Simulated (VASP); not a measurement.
# LaN (P4/nmm) in VASP: a series of runs

The runs below take LaN through single point, with LDA.

Program: VASP 6.6.1. These are calculated values, not measurements. Logs are shortened: lines on timing, memory, paths and dates and some standing lists are left out, and cuts for length are marked.

## (1) The cell of the first run

The structure is tetragonal, space group P4/nmm (No. 129). The conventional cell has a = 4.199 Å, b = 4.199 Å, c = 3.237 Å, α = 90.00°, β = 90.00°, γ = 90.00°. Within 3.1 Å of La (site symmetry 4mm) lie 8 N at 2.35 to 3.03 Å. N (site symmetry -4m2) has 8 La at 2.35 to 3.03 Å and 4 N at 2.97 Å within 3.1 Å.

## (2) Single point, LDA

Contents of INCAR:

```
PREC = Accurate
ENCUT = 520
EDIFF = 1E-6
ISMEAR = 0
SIGMA = 0.01
LREAL = F
LASPH = T
NELM = 60
ALGO = Normal
ISIF = 2
LWAVE = F
LCHARG = F
NBANDS = 24
```

Contents of KPOINTS:

```
Automatic mesh
0
Gamma
  6 6 8
```

Contents of POSCAR:

```
LaN
1.0
    4.1991781318      0.0000000000      0.0000000000
    0.0000000000      4.1991781318      0.0000000000
    0.0000000000      0.0000000000      3.2373394011
La N
2 2
Direct
    0.5000000000      0.0000000000      0.3267619313
    0.0000000000      0.5000000000      0.6732380687
    0.5000000000      0.5000000000      0.0000000000
    0.0000000000      0.0000000000      0.0000000000
```

Potentials or basis: VASP PAW LDA potentials, release 64 (La, N).

Command:

```console
$ cat potpaw_LDA.64/La/POTCAR potpaw_LDA.64/N/POTCAR > POTCAR
$ mpirun -np 1 vasp_std > vasp.out
```

OUTCAR:

```text
PREC = Accurate
   ENCUT = 520
   EDIFF = 1E-6
   ISMEAR = 0
   LREAL = F
   LASPH = T
   NELM = 60
   ISIF = 2

 ion  position               nearest neighbor table
   1  0.500  0.000  0.327-   3 2.35   4 2.35   3 2.35   4 2.35   2 3.17   2 3.17   2 3.17   2 3.17
                             2 3.65   2 3.65   2 3.65   2 3.65
   2  0.000  0.500  0.673-   3 2.35   4 2.35   4 2.35   3 2.35   1 3.17   1 3.17   1 3.17   1 3.17
                             1 3.65   1 3.65   1 3.65   1 3.65
   3  0.500  0.500  0.000-   1 2.35   2 2.35   1 2.35   2 2.35
   4  0.000  0.000  0.000-   1 2.35   2 2.35   2 2.35   1 2.35

  LATTYP: Found a simple tetragonal cell.
 ALAT       =     4.1991781318
 C/A-ratio  =     0.7709459564

  Lattice vectors:

 A1 = (   4.1991781318,   0.0000000000,   0.0000000000)
 A2 = (   0.0000000000,   4.1991781318,   0.0000000000)
 A3 = (   0.0000000000,   0.0000000000,   3.2373394011)

Analysis of symmetry for initial positions (statically):
=====================================================================
 Subroutine PRICEL returns:
 Original cell was already a primitive cell.

 Routine SETGRP: Setting up the symmetry group for a
 simple tetragonal supercell.

 Subroutine GETGRP returns: Found 16 space group operations
 (whereof  8 operations were pure point group operations)
 out of a pool of 16 trial point group operations.

The static configuration has the point symmetry D_2d.
 The point group associated with its full space group is D_4h.

Analysis of symmetry for dynamics (positions and initial velocities):
=====================================================================
 Subroutine PRICEL returns:
 Original cell was already a primitive cell.

 Routine SETGRP: Setting up the symmetry group for a
 simple tetragonal supercell.

 Subroutine GETGRP returns: Found 16 space group operations
 (whereof  8 operations were pure point group operations)
 out of a pool of 16 trial point group operations.

The dynamic configuration has the point symmetry D_2d.
 The point group associated with its full space group is D_4h.

 Subroutine INISYM returns: Found 16 space group operations
 (whereof  8 operations are pure point group operations),
 and found     1 'primitive' translations

----------------------------------------------------------------------------------------

                                     Primitive cell

  volume of cell :      57.0843

  direct lattice vectors                    reciprocal lattice vectors
     4.199178132  0.000000000  0.000000000     0.238141838  0.000000000  0.000000000
     0.000000000  4.199178132  0.000000000     0.000000000  0.238141838  0.000000000
     0.000000000  0.000000000  3.237339401     0.000000000  0.000000000  0.308895632

  length of vectors
     4.199178132  4.199178132  3.237339401     0.238141838  0.238141838  0.308895632

  position of ions in fractional coordinates (direct lattice)
     0.500000000  0.000000000  0.326761931
     0.000000000  0.500000000  0.673238069
     0.500000000  0.500000000  0.000000000
     0.000000000  0.000000000  0.000000000

  ion indices of the primitive-cell ions
   primitive index   ion index
                 1           1
                 2           2
                 3           3
                 4           4

----------------------------------------------------------------------------------------

 KPOINTS: Automatic mesh

Automatic generation of k-mesh.
 Grid dimensions read from file:
 generate k-points for:    6    6    8

 Generating k-lattice:

  Cartesian coordinates                     Fractional coordinates (reciprocal lattice)
     0.039690306  0.000000000  0.000000000     0.166666667  0.000000000  0.000000000
     0.000000000  0.039690306  0.000000000     0.000000000  0.166666667  0.000000000
     0.000000000  0.000000000  0.038611954     0.000000000  0.000000000  0.125000000

  Length of vectors
     0.039690306  0.039690306  0.038611954

  Shift w.r.t. Gamma in fractional coordinates (k-lattice)
     0.000000000  0.000000000  0.000000000

 Subroutine IBZKPT returns following result:
 ===========================================

 Found     50 irreducible k-points:

 Following reciprocal coordinates:
            Coordinates               Weight
  0.000000  0.000000  0.000000      1.000000
  0.166667  0.000000  0.000000      4.000000
  0.333333  0.000000  0.000000      4.000000
  0.500000  0.000000  0.000000      2.000000
  0.166667  0.166667  0.000000      4.000000
  0.333333  0.166667  0.000000      8.000000
[... 16 lines left out ...]
  0.333333  0.000000  0.250000      8.000000
  0.500000  0.000000  0.250000      4.000000
 [... further k-points ...]
   k-points           NKPTS =     50   k-points in BZ     NKDIM =     50   number of bands    NBANDS=     24
   number of dos      NEDOS =    301   number of ions     NIONS =      4
   total plane-waves  NPLWV =  24576
   dimension x,y,z NGX =    32 NGY =   32 NGZ =   24
   dimension x,y,z NGXF=    64 NGYF=   64 NGZF=   48
   ions per type =               2   2
   NGX,Y,Z   is equivalent  to a cutoff of  12.67, 12.67, 12.32 a.u.
   NGXF,Y,Z  is equivalent  to a cutoff of  25.34, 25.34, 24.65 a.u.
 SYSTEM =  unknown system
   PREC   = accura    normal or accurate (medium, high low for compatibility)
   ISTART =      0    job   : 0-new  1-cont  2-samecut
   ICHARG =      2    charge: 1-file 2-atom 10-const
   ISPIN  =      1    spin polarized calculation?
   LNONCOLLINEAR =      F non collinear calculations
   LSORBIT =      F    spin-orbit coupling
   LASPH  =      T    aspherical Exc in radial PAW
   ENCUT  =  520.0 eV  38.22 Ry    6.18 a.u.   7.81  7.81  6.02*2*pi/ulx,y,z
   NELM   =     60;   NELMIN=  2; NELMDL= -5     # of ELM steps
   EDIFF  = 0.1E-05   stopping-criterion for ELM
   LREAL  =      F    real-space projection
   EDIFFG = 0.1E-04   stopping-criterion for IOM
   NSW    =      0    number of steps for IOM
   IBRION =     -1    ionic relax: 0-MD 1-quasi-New 2-CG
   NFREE  =      0    steps in history (QN), initial steepest desc. (CG)
   ISIF   =      2    stress and relaxation
   ISYM   =      2    0-nonsym 1-usesym 2-fastsym
   POTIM  = 0.5000    time-step for ionic-motion
   TEBEG  =    0.0;   TEEND  =   0.0 temperature during run
   PSTRESS=    0.0 pullay stress
   NELECT =      32.0000    total number of electrons
   NUPDOWN=      -1.0000    fix difference up-down
   EMIN   =  10.00;   EMAX   =-10.00  energy-range for DOS
   EFERMI =   0.00;   METHOD = LEGACY
   ISMEAR =     0;   SIGMA  =   0.01  broadening in eV -4-tet -1-fermi 0-gaus
   EFERMI_NEDOS =   21; number of points for ismear=-14 and -15
   IALGO  =     38    algorithm
   IMIX   =      4    mixing-type and parameters
     AMIX     =   0.40;   BMIX     =  1.00
     AMIX_MAG =   1.60;   BMIX_MAG =  1.00
  volume/ion in A,a.u.               =      14.27        96.31
  Fermi-wavevector in a.u.,A,eV,Ry     =   1.349851  2.550849 24.791150  1.822098
  Thomas-Fermi vector in A             =   2.477404
   LORBIT       =      0    0 simple, 1 ext, 2 COOP (PROOUT), +10 PAW based schemes
   GGA     = CA    functional components
   LHFCALC =     F    Hartree Fock is set to
   AEXX    =    0.0000 exact exchange contribution
   IVDW    =     0    specifies the selected vdW correction
   LEPSILON=     F    determine dielectric tensor
   LRPA    =     F    only Hartree local field effects (RPA)
 non-spin polarized calculation
 Gauss-broadening in eV      SIGMA  =   0.01
  energy-cutoff  :      520.00
  volume of cell :       57.08
 maximum number of plane-waves:      1558
 NGX is ok and might be reduce to    32
   NGX = 15   NGY = 15   NGZ = 13

 number of electron      32.0000003 magnetization

 Free energy of the ion-electron system (eV)
  ---------------------------------------------------
  ext. energy  EPLUGINS =         0.00000000
  ---------------------------------------------------
  free energy    TOTEN  =       -34.22222034 eV

  energy without entropy =      -34.22222034  energy(sigma->0) =      -34.22222034

 E-fermi :  11.2729     XC(G=0): -12.2937

 val. band max:       11.2083131036   @ k =   0.1667   0.1667   0.0000
 cond. band min:      11.4923724203   @ k =   0.0000   0.0000   0.0000
 fundamental gap:      0.2840593167
 Fermi energy:        11.2728519323

 k-point     1 :       0.0000    0.0000    0.0000
  band No.  band energies     occupation
      1     -20.3358      2.00000
      2     -19.2372      2.00000
      3      -5.1984      2.00000
      4      -5.1984      2.00000
      5      -3.6682      2.00000
      6      -2.6159      2.00000
[... 16 lines left out ...]
     23      15.0980      0.00000
     24      15.1350      0.00000

 k-point     2 :       0.1667    0.0000    0.0000
  band No.  band energies     occupation
      1     -20.2623      2.00000
      2     -19.3091      2.00000
      3      -5.3983      2.00000
      4      -5.0580      2.00000
      5      -3.8788      2.00000
      6      -3.0173      2.00000
[... 16 lines left out ...]
     23      15.0523      0.00000
     24      15.1448      0.00000

 k-point     3 :       0.3333    0.0000    0.0000
  band No.  band energies     occupation
      1     -20.0605      2.00000
      2     -19.5082      2.00000
      3      -5.5785      2.00000
      4      -4.6828      2.00000
      5      -4.6567      2.00000
      6      -3.3877      2.00000
[... 16 lines left out ...]
     23      14.7771      0.00000
     24      15.3076      0.00000
[... 514 lines left out ...]
 k-point    23 :       0.3333    0.0000    0.2500
  band No.  band energies     occupation
      1     -19.8371      2.00000
      2     -19.3878      2.00000
      3      -5.7551      2.00000
      4      -5.0824      2.00000
      5      -4.3197      2.00000
      6      -3.8171      2.00000
[... 16 lines left out ...]
     23      15.1662      0.00000
     24      15.2810      0.00000

 k-point    24 :       0.5000    0.0000    0.2500
  band No.  band energies     occupation
      1     -19.6086      2.00000
      2     -19.6086      2.00000
      3      -5.6086      2.00000
      4      -5.6086      2.00000
      5      -3.8219      2.00000
      6      -3.8219      2.00000
[... 16 lines left out ...]
     23      15.2921      0.00000
     24      15.2921      0.00000

 [... further k-points ...]
[... 5 lines left out ...]
  --------------------------------------------------------------------------------------
  -------------------------------------------------------------------------------------
  Total        6.5210354      6.5210354      6.5068185      0.0000000      0.0000000      0.0000000
  in kB      183.0249569    183.0249569    182.6259321      0.0000000      0.0000000      0.0000000
  external PRESSURE =     182.8919486 kB  Pullay stress =       0.0000000 kB

 VOLUME and BASIS-vectors are now :
 -----------------------------------------------------------------------------
  energy-cutoff  :      520.00
  volume of cell :       57.08
      direct lattice vectors                 reciprocal lattice vectors
     4.199178132  0.000000000  0.000000000     0.238141838  0.000000000  0.000000000
     0.000000000  4.199178132  0.000000000     0.000000000  0.238141838  0.000000000
     0.000000000  0.000000000  3.237339401     0.000000000  0.000000000  0.308895632

 POSITION                                       TOTAL-FORCE (eV/Angst)
 -----------------------------------------------------------------------------------
      2.09959      0.00000      1.05784        -0.000000      0.000000      0.010440
      0.00000      2.09959      2.17950         0.000000      0.000000     -0.010440
      2.09959      2.09959      0.00000         0.000000      0.000000      0.000000
      0.00000      0.00000      0.00000         0.000000      0.000000      0.000000
 -----------------------------------------------------------------------------------
    total drift:                                0.000000     -0.000000      0.000000

  FREE ENERGIE OF THE ION-ELECTRON SYSTEM (eV)
  ---------------------------------------------------
  free  energy   TOTEN  =       -34.2222203351 eV

  energy  without entropy=      -34.2222203351  energy(sigma->0) =      -34.22222034
```

Run time: 54 s. Hardware: 1 thread of Intel Xeon Platinum 8375C at 2.90GHz (Ice Lake), shared host; peak memory 0.2 GiB.

Results:

- Free energy: -34.2222 eV
- Pressure: 18.3 GPa
- Largest force: 0.010 eV/Å
- Band gap on the k mesh: 0.28 eV, indirect (least direct gap 0.49 eV)

Forces in eV/Å, atoms in the order of the input:
```
La   0.000  0.000  0.010
La   0.000  0.000 -0.010
N    0.000  0.000  0.000
N    0.000  0.000  0.000
```

Caveat: spin-orbit coupling is left out, which moves the levels of the heavy elements.

## (3) Single point, LDA

This run uses another cell than the first one, of 15.11 Å³/atom, 1.059 times its volume.

Contents of INCAR:

```
PREC = Accurate
ENCUT = 520
EDIFF = 1E-7
ISMEAR = 0
SIGMA = 0.01
LREAL = F
LASPH = T
NELM = 100
ALGO = Normal
ISIF = 2
LWAVE = F
LCHARG = F
NBANDS = 24
```

Contents of KPOINTS:

```
regular mesh
0
Gamma
  6 6 8
```

Contents of POSCAR:

```
LaN
1.0
    4.2568523256      0.0000000000      0.0000000000
    0.0000000000      4.2568523256      0.0000000000
    0.0000000000      0.0000000000      3.3355176588
La N
2 2
Direct
    0.5000000000      0.0000000000      0.3130717903
    0.0000000000      0.5000000000      0.6869282097
    0.5000000000      0.5000000000      0.0000000000
    0.0000000000      0.0000000000      0.0000000000
```

Potentials or basis: VASP PAW LDA potentials, release 64 (La, N).

Command:

```console
$ cat potpaw_LDA.64/La/POTCAR potpaw_LDA.64/N/POTCAR > POTCAR
$ mpirun -np 1 vasp_std > vasp.out
```

Run time: 67 s. Hardware: 1 thread of Intel Xeon Platinum 8375C at 2.90GHz (Ice Lake), shared host; peak memory 0.21 GiB.

It converged, with:

| Property | Result |
| --- | --- |
| Free energy | -34.5144 eV |
| Pressure | 10.0 GPa |
| Largest force | 0.010 eV/Å |
| Band gap on the k mesh | 0.60 eV, indirect (least direct gap 0.83 eV) |

Forces on the atoms (eV/Å):
```
La   0.000  0.000  0.010
La   0.000  0.000 -0.010
N    0.000  0.000  0.000
N    0.000  0.000  0.000
```

Levels at points of the mesh, in eV from the valence-band top:
```tsv
k point	band 13	band 14	band 15	band 16	band 17	band 18	band 19	band 20
(0.00, 0.00, 0.00)	-1.24	-1.20	-0.23	-0.23	0.60	2.06	2.37	3.24
(0.50, 0.00, 0.00)	-1.31	-1.31	-0.93	-0.93	2.37	2.37	2.79	2.79
(0.50, 0.50, 0.00)	-1.70	-1.70	-1.07	-1.07	1.79	1.79	2.94	2.94
(0.00, 0.00, 0.50)	-3.08	-3.08	-1.86	-1.86	1.79	2.84	3.25	3.83
(0.50, 0.00, 0.50)	-2.30	-2.30	-1.34	-1.34	3.35	3.35	3.52	3.52
(0.50, 0.50, 0.50)	-1.33	-1.33	-1.17	-1.17	2.70	2.70	3.10	3.10
```

Caveat: spin-orbit coupling is left out, which moves the levels of the heavy elements. A k mesh can miss the band edges.
